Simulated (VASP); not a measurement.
A run of VASP 6.6.1:

File INCAR:

```
ALGO = Normal
EDIFF = 1E-6
ENCUT = 520
GGA = PE
ISIF = 2
ISMEAR = -1
LASPH = T
LCHARG = F
LREAL = Auto
LWAVE = F
NBANDS = 76
NELM = 80
PREC = Accurate
SIGMA = 0.1
```

File KPOINTS:

```
k-points
0
Gamma
  2 2 2
```

Contents of POSCAR:

```
Y7S8
1.0
    0.0000000000      5.4844040000      5.4844040000
    5.4844040000      0.0000000000      5.4844040000
    5.4844040000      5.4844040000      0.0000000000
Y S
7 8
Direct
   -0.2568151435      0.2571736145      0.2579571089
    0.2578373147      0.2571690561      0.7433103032
    0.2578350355      0.7425174185      0.2579633995
    0.2578381352      0.7425241649      0.7433049243
    0.7431751928      0.2571692384      0.7433221550
    0.7431850389      0.7425202447      0.2579589323
    0.7505148235      0.7498445592      0.7506311534
    0.0005071654     -0.0001609108      0.0006382644
    0.0024533204      0.0017887085      0.4986930212
    0.0024613431      0.4979015040      0.0025716559
    0.0024560554      0.4978984043      0.4986915625
    0.4985674834      0.0017878880      0.0025784935
    0.4985724976      0.0017918082      0.4986857277
    0.4985640190      0.4979032362      0.0025804992
    0.5005072566      0.4998459267      0.5006361676
```

Potentials or basis: VASP PAW PBE potentials, release 64 (Y_sv, S).

Command:

```bash
$ cat potpaw_PBE.64/Y_sv/POTCAR potpaw_PBE.64/S/POTCAR > POTCAR
$ mpirun -np 1 vasp_std > vasp.out
```

Hardware: 1 thread of Intel(R) Xeon(R) 6975P-C (Granite Rapids) (shared host).

**Question.** How long does it take, and how much memory?

**Answer.** It took 5.9 min on 1 thread of Intel(R) Xeon(R) 6975P-C (Granite Rapids), with other jobs on the host, peak memory 0.55 GiB. Counts: scf iterations 16, k points 8.
